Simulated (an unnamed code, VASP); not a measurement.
# Cross-check of Te2W between VASP and the unnamed code, part 2 of 2

Wanted: the spread between two codes on one cell, functional and k mesh. Of the first pair: The structure shown is the start of the unnamed-code relaxation below; VASP solves that cell, so the two are compared at the walk's first step.

VASP 6.6.1 and the unnamed code.

So far: The structure; the unnamed code: relaxation, PBE; VASP: single point, PBE, start cell, pair 1.

## 3. VASP: single point, PBE, start cell, pair 1 (continued)

Level of this step: PBE, no spin polarisation; plane waves and PAW (W, Te) (VASP).

Numbers of over 12 decimals in the logs are rounded to 6 here.

OUTCAR, selected parts (step 3):

```text
ion  position               nearest neighbor table
   1  0.667  0.333  0.315-   2 2.77   3 2.77   2 2.77   2 2.77   3 2.77   3 2.77
   2  0.000  0.000  0.374-   1 2.77   1 2.77   1 2.77   3 3.64
   3  0.000  0.000  0.256-   1 2.77   1 2.77   1 2.77   2 3.64

  LATTYP: Found a hexagonal cell.
 ALAT       =     3.6198460000
 C/A-ratio  =     8.5859550379

 Subroutine GETGRP returns: Found 12 space group operations
 (whereof  6 operations were pure point group operations)

The static configuration has the point symmetry C_3v.
 The point group associated with its full space group is D_3h.

 Found     12 irreducible k-points:

   k-points           NKPTS =     12   k-points in BZ     NKDIM =     12   number of bands    NBANDS=     15

   dimension x,y,z NGX =    28 NGY =   28 NGZ =  240
   dimension x,y,z NGXF=    56 NGYF=   56 NGZF=  480

   ENCUT  =  520.0 eV  38.22 Ry    6.18 a.u.   6.73  6.73 57.79*2*pi/ulx,y,z

   NELECT =      18.0000    total number of electrons

 k-points in reciprocal lattice and weights: Automatic mesh
   0.00000000  0.00000000  0.00000000       0.012
   0.11111111  0.00000000  0.00000000       0.074
   0.22222222  0.00000000  0.00000000       0.074
   0.33333333  0.00000000  0.00000000       0.074
   0.44444444  0.00000000  0.00000000       0.074
   0.11111111  0.11111111  0.00000000       0.074
   0.22222222  0.11111111  0.00000000       0.148
   0.33333333  0.11111111  0.00000000       0.148
   0.44444444  0.11111111  0.00000000       0.074
   0.22222222  0.22222222  0.00000000       0.074
   0.33333333  0.22222222  0.00000000       0.148
   0.33333333  0.33333333  0.00000000       0.025

 dipolmoment           0.000000      0.000000      0.000002 electrons x Angstroem

 average (electrostatic) potential at core
       1 -47.9622       2 -96.4222       3 -96.4222

 E-fermi :  -1.7206

 k-point     1 :       0.0000    0.0000    0.0000
  band No.  band energies     occupation
    ...
      5      -3.9997      2.00000
      6      -3.9997      2.00000
      7      -3.1384      2.00000
      8      -3.1384      2.00000
      9      -2.5953      2.00000
     10       0.6627      0.00000
     11       0.6627      0.00000
     12       0.9005      0.00000
     13       0.9005      0.00000
     14       1.6729      0.00000
    ...

 k-point     2 :       0.1111    0.0000    0.0000
  band No.  band energies     occupation
    ...
      5      -4.2804      2.00000
      6      -3.8688      2.00000
      7      -3.3688      2.00000
      8      -3.1142      2.00000
      9      -2.6359      2.00000
     10       0.1360      0.00000
     11       0.1757      0.00000
     12       0.5973      0.00000
     13       0.8504      0.00000
     14       2.0367      0.00000
    ...

 k-point     3 :       0.2222    0.0000    0.0000
  band No.  band energies     occupation
    ...
      5      -4.9414      2.00000
      6      -3.8538      2.00000
      7      -3.5229      2.00000
      8      -3.4205      2.00000
      9      -2.8980      2.00000
     10      -0.5689      0.00000
     11      -0.0097      0.00000
     12       0.0102      0.00000
     13       1.1928      0.00000
     14       2.5050      0.00000
    ...

  Total       -1.9767745     -1.9767751     -1.7527851      0.0000000      0.0000000      0.0000000
  in kB       -8.9800373     -8.9800396     -7.9625042      0.0000000      0.0000000      0.0000000
  external PRESSURE =      -8.6408604 kB  Pullay stress =       0.0000000 kB

  energy-cutoff  :      520.00
  volume of cell :      352.69
      direct lattice vectors                 reciprocal lattice vectors
     3.619846000  0.000000000  0.000000000     0.276254846  0.159495789  0.000000000
    -1.809923000  3.134879000  0.000000000     0.000000000  0.318991578  0.000000000
     0.000000000  0.000000000 31.079835000     0.000000000  0.000000000  0.032175203

 POSITION                                       TOTAL-FORCE (eV/Angst)
 -----------------------------------------------------------------------------------
      1.80992      1.04496      9.78999         0.000000      0.000000     -0.000000
      0.00000      0.00000     11.60995        -0.000000      0.000000     -0.478362
      0.00000      0.00000      7.97003        -0.000000     -0.000000      0.478362
 -----------------------------------------------------------------------------------
    total drift:                                0.000000     -0.000000      0.000033

  FREE ENERGIE OF THE ION-ELECTRON SYSTEM (eV)
  ---------------------------------------------------
  free  energy   TOTEN  =       -19.4397636432 eV

  energy  without entropy=      -19.4397590039  energy(sigma->0) =      -19.43976132

 vacuum level on the upper side and lower side of the slab         2.525         2.525

 total charge
# of ion       s       p       d       tot
------------------------------------------
    1        0.496   0.478   4.047   5.021
    2        1.380   1.971   0.058   3.409
    3        1.380   1.971   0.058   3.409
--------------------------------------------------
tot          3.255   4.421   4.163  11.839

[... 3 further parts left out ...]
```

This run has no spin polarisation, so a moment on W, if there is one, isn't seen. The data set W keeps the semicore shell frozen, which is cheaper and a little less accurate.

## 4. Differences

Known differences besides the potentials themselves: the unnamed code cuts the interaction across the vacuum, VASP repeats the sheet with a dipole correction (LDIPOL); the data sets hold 46 valence electrons in the unnamed code (on its default PAW (the set named soft_2) files) and 18 in VASP; the cutoff is 420 eV in the unnamed code and 520 eV in VASP. Total energies have different zeros and are not compared.

Forces (eV/Å; atoms numbered as in POSCAR):

```csv
atom,"unnamed code x, y, z","VASP x, y, z"
W1,"0.000, 0.000, 0.000","0.000, 0.000, 0.000"
Te2,"0.000, 0.000, -0.406","0.000, 0.000, -0.478"
Te3,"0.000, 0.000, 0.406","0.000, 0.000, 0.478"
```

The forces differ by 34 meV/Å r.m.s., which is 15.2 % of the r.m.s. force of 0.226 eV/Å (both taken over all components). Where the cell holds vacuum, a pressure given here is an average over it and none of the material.

## 5. Further runs

Further runs change the set-up of one program: the unnamed code's method, potentials or start, or VASP's data sets, cutoff or form of LDA. The table gives that difference for each run.

```csv
run,r.m.s. force difference (meV/Å)
as above,34
VASP with the data sets W and Te_sv_GW,35
```

## 6. The unnamed code: relaxation, PBE

This run makes the geometry at which the two programs are then compared.

The structure compared here is the end of the unnamed-code relaxation.

This is the run of step 2 again, met here at its other cell.

## 7. VASP: single point, PBE, relaxed cell, pair 2

The same cell, functional, mesh and smearing now go to VASP, with its own data sets.

INCAR reads:

```
SYSTEM = Te2W
PREC = Accurate
ENCUT = 520
EDIFF = 1E-06
NELM = 120
ISMEAR = -1
SIGMA = 0.05
LREAL = .FALSE.
ALGO = Normal
GGA = PE
NBANDS = 15
LASPH = .TRUE.
LORBIT = 11
LWAVE = .FALSE.
LCHARG = .FALSE.
ISIF = 2
LDIPOL = .TRUE.
IDIPOL = 3
DIPOL = 0.5 0.5 0.315
LVHAR = .TRUE.
GGA_COMPAT = .FALSE.
EFERMI = MIDGAP
NELMDL = -8
KPAR = 2
```

POSCAR reads:

```
Te2W
1.0
    3.5583152759      0.0000000028      0.0000000000
   -1.7791576404      3.0815914222      0.0000000000
    0.0000000000      0.0000000000     31.0798351164
W Te
1 2
Direct
    0.6666666667      0.3333333333      0.3149948178
    0.0000000000      0.0000000000      0.3733431883
    0.0000000000      0.0000000000      0.2566464473
```

KPOINTS reads:

```
Automatic mesh
0
Gamma
9 9 1
0 0 0
```

PAW data sets: W and Te (PBE family, release 64).

Run with:

```
$ mpirun -np 2 vasp_std
```

The program printed:

```text
[... set-up lines as in an earlier step ...]
 entering main loop
       N       E                     dE             d eps       ncg     rms          rms(c)
DAV:   1     0.117030854545E+03    0.11703E+03   -0.51611E+03   360   0.817E+02
DAV:   2    -0.650130937890E+01   -0.12353E+03   -0.11564E+03   625   0.135E+02
DAV:   3    -0.198429366380E+02   -0.13342E+02   -0.13183E+02   500   0.556E+01
DAV:   4    -0.202349222499E+02   -0.39199E+00   -0.39090E+00   521   0.121E+01
[...]
DAV:  24    -0.194814286445E+02   -0.43922E-05   -0.15082E-07   299   0.165E-03    0.807E-04
DAV:  25    -0.194814299367E+02   -0.12922E-05   -0.31294E-08   327   0.880E-04    0.110E-03
DAV:  26    -0.194814304197E+02   -0.48294E-06   -0.70346E-09   327   0.358E-04
   1 F= -.19481430E+02 E0= -.19481430E+02  d E =-.158682E-05
```

OUTCAR, selected parts (step 7):

```text
  Total       -0.2289827     -0.2289827     -0.2521346      0.0000000      0.0000000      0.0000000
  in kB       -1.0765026     -1.0765026     -1.1853453      0.0000000      0.0000000      0.0000000
  external PRESSURE =      -1.1127835 kB  Pullay stress =       0.0000000 kB

 POSITION                                       TOTAL-FORCE (eV/Angst)
 -----------------------------------------------------------------------------------
      1.77916      1.02720      9.78999         0.000000      0.000000      0.000000
      0.00000      0.00000     11.60344         0.000000     -0.000000     -0.066561
      0.00000      0.00000      7.97653        -0.000000      0.000000      0.066561
 -----------------------------------------------------------------------------------
    total drift:                                0.000000     -0.000000      0.000025

  FREE ENERGIE OF THE ION-ELECTRON SYSTEM (eV)
  ---------------------------------------------------
  free  energy   TOTEN  =       -19.4814304197 eV

  energy  without entropy=      -19.4814288328  energy(sigma->0) =      -19.48142963

[... 1 part as in an earlier step ...]

[... 2 further parts left out ...]
[key lines of the parts left out:]
E-fermi :  -1.5608
```

## 8. Side by side

What differs besides the data sets and the points named for the pairs above, as far as they apply: the data sets hold 46 valence electrons in the unnamed code (on its default PAW (the set named soft_2) files) and 18 in VASP. Total energies have different zeros and are not compared.

Both answers:

```csv
quantity,unnamed code,VASP,difference
gap on the k mesh (eV),1.061,1.052,+0.009
```

Forces (eV/Å; atoms numbered as in POSCAR):

```csv
atom,"unnamed code x, y, z","VASP x, y, z"
W1,"0.000, 0.000, 0.000","0.000, 0.000, 0.000"
Te2,"0.000, 0.000, 0.005","0.000, 0.000, -0.067"
Te3,"0.000, 0.000, -0.005","0.000, 0.000, 0.067"
```

The forces differ by 34 meV/Å r.m.s., where the r.m.s. force is 0.002 eV/Å in the unnamed code and 0.031 eV/Å in VASP: the atoms lie near their places of rest in the unnamed code, so a percentage would say little (all taken over all components). A gap on the mesh is an upper bound, since the band edges may lie between its points; neither run holds spin-orbit coupling, which can move the band edges of a compound of W. Where the cell holds vacuum, a pressure given here is an average over it and none of the material.

## 9. Outcome

* r.m.s. force difference (single point, PBE, start cell, pair 1): 15 % of the r.m.s. force
* r.m.s. force difference (single point, PBE, relaxed cell, pair 2): 34 meV/Å

In words: The r.m.s. force difference is 15 % of the r.m.s. force (single point, PBE, start cell, pair 1), beyond the 3 % picked in this series as the mark of a large difference. The data sets hold unlike numbers of valence electrons (46 in the unnamed code and 18 in VASP), so part of the differences may come from the potentials. For single point, PBE, start cell, pair 1, no further run moves any of the tabulated differences by more than a quarter of its size. What causes the difference of the single point, PBE, relaxed cell, pair 2 pair stays open here. Such differences can come from data sets, numerical settings and the points named under the comparisons, not from the functional's error against experiment.

[Lines on the potential files, build, host, timing and source positions are cut from VASP's logs without a mark.]

[Logs are printed without paths, hosts, clocks, repeated set-up lines and the standing remarks that a program may print on its own settings, such as how far it seeks lower states.]

[Hosts, paths, dates, database ids (printed as entryN), source tags and the programs' standing remarks are cut or masked in the printed files.]

[VASP runs that did not converge can be left out without a line of their own.]
